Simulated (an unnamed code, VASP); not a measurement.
# Cross-check of EuO between VASP and the unnamed code, part 2 of 2

Wanted: the spread between two codes on one cell, functional and k mesh. The cell is taken from a series of VASP runs on this material, whose earlier steps may have relaxed, scaled or displaced it; both programs get it as it stands.

VASP 6.6.1 and the unnamed code.

So far: The structure; the unnamed code: relaxation of cell and atoms, PBEsol, DFT+U.

### 3. VASP: relaxation of cell and atoms, PBEsol, DFT+U

Level of this step: PBEsol, DFT+U (Eu f 6 eV), spin-polarised from a ferromagnetic start (one magnetic atom a cell); plane waves and PAW (Eu, O) (VASP).

The same cell, functional, mesh and smearing now go to VASP, with its own data sets and cutoff.

Lines of VASP's logs that name or quote its potential files are left out.

INCAR

```
SYSTEM = EuO
PREC = Accurate
ENCUT = 520
EDIFF = 1E-06
NELM = 150
ISMEAR = 1
SIGMA = 0.15
LREAL = .FALSE.
ALGO = Normal
GGA = PS
NBANDS = 23
ISPIN = 2
MAGMOM = 7 0
LDAU = .TRUE.
LDAUTYPE = 2
LDAUL = 3 -1
LDAUU = 6 0
LDAUJ = 0 0
LDAUPRINT = 1
LASPH = .TRUE.
LMAXMIX = 6
AMIX = 0.2
BMIX = 1E-04
AMIX_MAG = 0.8
BMIX_MAG = 1E-04
LORBIT = 11
LWAVE = .FALSE.
LCHARG = .FALSE.
KPAR = 4
IBRION = 2
NSW = 50
ISIF = 3
EDIFFG = -0.006
```

POSCAR

```
EuO
1.0
    0.0000000000      2.5360816400      2.5360816400
    2.5360816400      0.0000000000      2.5360816400
    2.5360816400      2.5360816400      0.0000000000
Eu O
1 1
Direct
    0.0000000000      0.0000000000      0.0000000000
    0.5000000000      0.5000000000      0.5000000000
```

KPOINTS

```
Automatic mesh
0
Gamma
16 16 16
0 0 0
```

PAW data sets: Eu and O (PBE family, release 64).

Started as:

```console
$ mpirun -np 4 vasp_std
```

Numbers of over 12 decimals in the logs are rounded to 6 here.

Output:

```text
[banner, memory and clock lines left out]
running    4 mpi-ranks, on    1 nodes
 distrk:  each k-point on    1 cores,    4 groups
 distr:  one band on    1 cores,    1 groups

 POSCAR found type information on POSCAR EuO
 POSCAR found :  2 types and       2 ions
|                                                                             |
|               ----> ADVICE to this user running VASP <----                  |
|                                                                             |
|     You enforced a specific xc type in the INCAR file but a different       |
|     [... a line on the potential file left out ...]
|     I HOPE YOU KNOW WHAT YOU ARE DOING!                                     |
|                                                                             |

 LDA part: xc-table for (Slater+PW92), standard interpolation
 POSCAR, INCAR and KPOINTS ok, starting setup
 FFT: planning ... GRIDC
 FFT: planning ... GRID_SOFT
 FFT: planning ... GRID
 WAVECAR not read
 entering main loop
       N       E                     dE             d eps       ncg     rms          rms(c)
DAV:   1     0.149189139181E+03    0.14919E+03   -0.88574E+03 18829   0.477E+03
DAV:   2     0.689205796477E+00   -0.14850E+03   -0.12873E+03 18737   0.436E+02
DAV:   3    -0.147002271947E+02   -0.15389E+02   -0.15042E+02 18498   0.106E+02
DAV:   4    -0.169443572330E+02   -0.22441E+01   -0.22257E+01 25471   0.234E+01
DAV:   5    -0.169920089399E+02   -0.47652E-01   -0.47624E-01 19723   0.525E+00    0.314E+01
DAV:   6    -0.218967059774E+02   -0.49047E+01   -0.43189E+00 19980   0.325E+01    0.211E+01
DAV:   7    -0.218702664519E+02    0.26440E-01   -0.10173E+00 21087   0.139E+01    0.164E+01
DAV:   8    -0.217687030111E+02    0.10156E+00   -0.42732E-01 18296   0.151E+01    0.127E+01
DAV:   9    -0.217690498301E+02   -0.34682E-03   -0.90712E-02 25051   0.378E+00    0.834E+00
DAV:  10    -0.217622018244E+02    0.68480E-02   -0.35525E-02 22177   0.328E+00    0.375E+00
DAV:  11    -0.217654774487E+02   -0.32756E-02   -0.97337E-03 19141   0.217E+00    0.237E+00
DAV:  12    -0.217640812522E+02    0.13962E-02   -0.11849E-02 19097   0.222E+00    0.220E-01
DAV:  13    -0.217641111047E+02   -0.29852E-04   -0.62783E-04 24177   0.193E-01    0.328E-01
DAV:  14    -0.217640993189E+02    0.11786E-04   -0.44487E-05 23266   0.103E-01    0.212E-01
DAV:  15    -0.217640869586E+02    0.12360E-04   -0.10651E-05 20230   0.447E-02    0.152E-01
DAV:  16    -0.217640839476E+02    0.30110E-05   -0.49872E-06 20735   0.354E-02    0.516E-02
DAV:  17    -0.217640840910E+02   -0.14347E-06   -0.23320E-06 18335   0.226E-02
   1 F= -.21764084E+02 E0= -.21764990E+02  d E =-.217641E+02  mag=     7.0000
[... from here on, the cycles between the ionic steps are left out ...]
   2 F= -.21764085E+02 E0= -.21764986E+02  d E =-.114912E-05  mag=     7.0000
   3 F= -.21764088E+02 E0= -.21764993E+02  d E =-.365454E-05  mag=     7.0000
   4 F= -.21764088E+02 E0= -.21764992E+02  d E =-.419216E-05  mag=     7.0000
   5 F= -.21764087E+02 E0= -.21764989E+02  d E =-.282945E-05  mag=     7.0000
   6 F= -.21764086E+02 E0= -.21764987E+02  d E =-.154393E-05  mag=     7.0000
   7 F= -.21764085E+02 E0= -.21764987E+02  d E =-.121175E-05  mag=     7.0000
   8 F= -.21764085E+02 E0= -.21764986E+02  d E =-.903831E-06  mag=     7.0000
   9 F= -.21764068E+02 E0= -.21764966E+02  d E =0.166079E-04  mag=     7.0000
 trial-energy change:    0.000017  1 .order    0.000015   -0.000016    0.000047
 step:   0.1478(harm=  0.1478)  dis= 0.00000  next Energy=   -21.764087 (dE=-0.210E-05)
 bond charge predicted
       N       E                     dE             d eps       ncg     rms          rms(c)
DAV:   1    -0.217643197418E+02   -0.25076E-03   -0.19577E-03 19502   0.618E-01    0.496E-01
DAV:   2    -0.217641041801E+02    0.21556E-03   -0.58927E-04 18154   0.498E-01    0.181E-01
DAV:   3    -0.217640799304E+02    0.24250E-04   -0.15097E-04 21565   0.215E-01    0.114E-01
DAV:   4    -0.217640846062E+02   -0.46758E-05   -0.16703E-05 21785   0.347E-02    0.533E-02
DAV:   5    -0.217640834676E+02    0.11386E-05   -0.75272E-07 13143   0.918E-03    0.368E-02
DAV:   6    -0.217640819823E+02    0.14854E-05   -0.41915E-06 18486   0.231E-02    0.415E-02
DAV:   7    -0.217640822431E+02   -0.26084E-06   -0.70036E-06 18966   0.248E-02
  10 F= -.21764082E+02 E0= -.21764983E+02  d E =0.275178E-05  mag=     7.0000
 curvature:  -0.08 expect dE=-0.131E-06 dE for cont linesearch -0.131E-06
 trial: gam= 0.00000 g(F)=  0.394E-59 g(S)=  0.155E-05 ort =-0.711E-05 (trialstep = 0.488E+00)
 search vector abs. value=  0.155E-05
 reached required accuracy - stopping structural energy minimisation
```

Parts of OUTCAR (step 3):

```text
ion  position               nearest neighbor table
   1  0.000  0.000  0.000-   2 2.54   2 2.54   2 2.54   2 2.54   2 2.54   2 2.54
   2  0.500  0.500  0.500-   1 2.54   1 2.54   1 2.54   1 2.54   1 2.54   1 2.54

  LATTYP: Found a face centered cubic cell.
 ALAT       =     5.0721632800

 Subroutine GETGRP returns: Found 48 space group operations
 (whereof 48 operations were pure point group operations)

The static configuration has the point symmetry O_h .

 Found    145 irreducible k-points:

   k-points           NKPTS =    145   k-points in BZ     NKDIM =    145   number of bands    NBANDS=     23

   dimension x,y,z NGX =    28 NGY =   28 NGZ =   28
   dimension x,y,z NGXF=    56 NGYF=   56 NGZF=   56

   ENCUT  =  520.0 eV  38.22 Ry    6.18 a.u.   6.67  6.67  6.67*2*pi/ulx,y,z

   NELECT =      23.0000    total number of electrons

 k-points in reciprocal lattice and weights: Automatic mesh
   0.00000000  0.00000000  0.00000000       0.000
   0.06250000  0.00000000  0.00000000       0.002
   0.12500000  0.00000000  0.00000000       0.002
   0.18750000  0.00000000  0.00000000       0.002
   0.25000000  0.00000000  0.00000000       0.002
   0.31250000  0.00000000  0.00000000       0.002
   0.37500000  0.00000000  0.00000000       0.002
   0.43750000  0.00000000  0.00000000       0.002
   0.50000000  0.00000000  0.00000000       0.001
[...]
o =  0.9731  v =  0.0000 -0.0000 -0.0000  0.0000 -0.7121 -0.4345 -0.5516  0.0000  0.0000  0.0000  0.0000  0.0000  0.0000  0.0000      0.0000  0.0000  0.0000  0.0000  0.0000  0.0000  0.0000  0.0000  0.0000  0.0000  0.0000  0.0000  0.0000  0.0000
  o =  0.9731  v =  0.0000  0.0000  0.0000  0.0000  0.3435 -0.9007  0.2661  0.0000  0.0000  0.0000  0.0000  0.0000  0.0000  0.0000      0.0000  0.0000  0.0000  0.0000  0.0000  0.0000  0.0000  0.0000  0.0000  0.0000  0.0000  0.0000  0.0000  0.0000

 average (electrostatic) potential at core
       1 -36.4131       2 -71.2246

 E-fermi :   3.7905

 spin component 1
 k-point     1 :       0.0000    0.0000    0.0000
  band No.  band energies     occupation
    ...
      8       0.6078      1.00000
      9       2.9328      1.00000
     10       3.2936      1.00001
     11       3.2936      1.00001
     12       3.2936      1.00001
     13       3.8416      0.22933
     14       3.8416      0.22933
     15       3.8416      0.22933
     16       4.7029     -0.00000
     17       6.5898     -0.00000
    ...

 k-point     2 :       0.0625    0.0000    0.0000
  band No.  band energies     occupation
    ...
      9       2.9345      1.00000
     10       3.2795      1.00001
     11       3.2795      1.00001
     12       3.2940      1.00001
     13       3.7659      0.63646
     14       3.8003      0.44469
     15       3.8003      0.44469
     16       4.9426     -0.00000
     17       6.5841     -0.00000
     18       6.6862     -0.00000
    ...

 k-point     3 :       0.1250    0.0000    0.0000
  band No.  band energies     occupation
    ...
     11       3.2423      1.00000
     12       3.2950      1.00002
     13       3.6308      1.03059
     14       3.6968      0.93080
     15       3.6968      0.93080
     16       5.5287     -0.00000
     17       6.5862     -0.00000
     18       6.9627      0.00000
     19       6.9627      0.00000
     20       9.4708      0.00000
    ...

 k-point     4 :       0.1875    0.0000    0.0000
  band No.  band energies     occupation
    ...
     11       3.1931      1.00000
     12       3.2965      1.00002
     13       3.5049      1.01076
     14       3.5720      1.02954
     15       3.5720      1.02954
     16       6.3137     -0.00000
     17       6.6333     -0.00000
     18       7.3877      0.00000
     19       7.3877      0.00000
     20      10.0276      0.00000
    ...

 k-point     5 :       0.2500    0.0000    0.0000
  band No.  band energies     occupation
    ...
     11       3.1424      1.00000
     12       3.2983      1.00002
     13       3.4079      1.00092
     14       3.4582      1.00375
     15       3.4582      1.00375
     16       6.7316     -0.00000
     17       7.2200      0.00000
     18       7.9172      0.00000
     19       7.9172      0.00000
     20      10.6966      0.00000
    ...

 k-point     6 :       0.3125    0.0000    0.0000
  band No.  band energies     occupation
    ...
     11       3.0973      1.00000
     12       3.3001      1.00002
     13       3.3462      1.00012
     14       3.3702      1.00027
     15       3.3702      1.00027
     16       6.8945      0.00000
     17       8.1439      0.00000
     18       8.4909      0.00000
     19       8.4909      0.00000
     20      11.4215      0.00000
    ...

  Total        0.0046216      0.0046216      0.0046216     -0.0000000     -0.0000000      0.0000000
  in kB        0.2272906      0.2272906      0.2272906     -0.0000000     -0.0000000      0.0000000
  external PRESSURE =       0.2272906 kB  Pullay stress =       0.0000000 kB

  energy-cutoff  :      520.00
  volume of cell :       32.58
      direct lattice vectors                 reciprocal lattice vectors
     0.000000000  2.534925569  2.534925569    -0.197244450  0.197244450  0.197244450
     2.534925569  0.000000000  2.534925569     0.197244450 -0.197244450  0.197244450
     2.534925569  2.534925569 -0.000000000     0.197244450  0.197244450 -0.197244450

 POSITION                                       TOTAL-FORCE (eV/Angst)
 -----------------------------------------------------------------------------------
      2.53493      2.53493     -0.00000         0.000000      0.000000     -0.000000
      2.53493      2.53493      2.53493        -0.000000     -0.000000      0.000000
 -----------------------------------------------------------------------------------
    total drift:                                0.000000      0.000000      0.000000

  FREE ENERGIE OF THE ION-ELECTRON SYSTEM (eV)
  ---------------------------------------------------
  free  energy   TOTEN  =       -21.7640822431 eV

  energy  without entropy=      -21.7667836251  energy(sigma->0) =      -21.76498270

 reached required accuracy - stopping structural energy minimisation

 total charge
# of ion       s       p       d       f       tot
--------------------------------------------------
    1        2.031   5.773   0.339   6.793  14.935
    2        1.551   3.399   0.000   0.000   4.950
--------------------------------------------------
tot          3.582   9.171   0.339   6.793  19.885

 magnetization (x)
# of ion       s       p       d       f       tot
--------------------------------------------------
    1       -0.011  -0.099   0.084   6.754   6.729
    2       -0.006  -0.100   0.000   0.000  -0.105
--------------------------------------------------
tot         -0.017  -0.198   0.084   6.754   6.624

[... 6 further parts left out ...]
```

### 4. Side by side

Known differences besides the potentials themselves: U acts on the PAW sphere in VASP and on atomic orbitals in the unnamed code, so only states and trends compare; both relaxations stop at a tolerance, which leaves soft axes loose, and VASP keeps its plane-wave basis; the cutoff is 420 eV in the unnamed code and 520 eV in VASP; the unnamed code makes its cores anew for this functional, VASP keeps those of its PBE data sets; the unnamed code adds a Pulay correction to the stress that steers its cell, VASP none; site moments are counted in spheres of each program's own size. Total energies have different zeros and are not compared.

Compared:

```csv
quantity,unnamed code,VASP,difference
volume (Å³),32.84,32.58,+0.81 %
"edge a after relaxation, in the typed setting (Å)",3.595,3.585,+0.27 %
total moment (μB),7.00,7.00,0.00
moment on Eu1 (μB),6.73,6.73,0.00
moment on O2 (μB),-0.09,-0.10,+0.01
```

VASP's last cycles still show a density residual of 4e-03, so its state may not be settled. The walks stopped with 0.02 GPa left in the unnamed code and 0.02 GPa in VASP; each walk ends within a tolerance, so the volume difference is uncertain by about these residues over the bulk modulus, most in soft cells.

### 5. Results

```yaml
difference_in_volume_relaxation_of_cell_and_atoms_pbesol_dft_u: 0.81 %
```

What this shows: The difference in volume is 0.81 % (relaxation of cell and atoms, PBEsol, DFT+U). How closely two codes agree says nothing of how well the functional describes the real material.

[Lines on the potential files, build, host, timing and source positions are cut from VASP's logs without a mark.]

[Logs are printed without paths, hosts, clocks, repeated set-up lines and the standing remarks that a program may print on its own settings, such as how far it seeks lower states.]

[Hosts, paths, dates, database ids (printed as entryN), source tags and the programs' standing remarks are cut or masked in the printed files.]
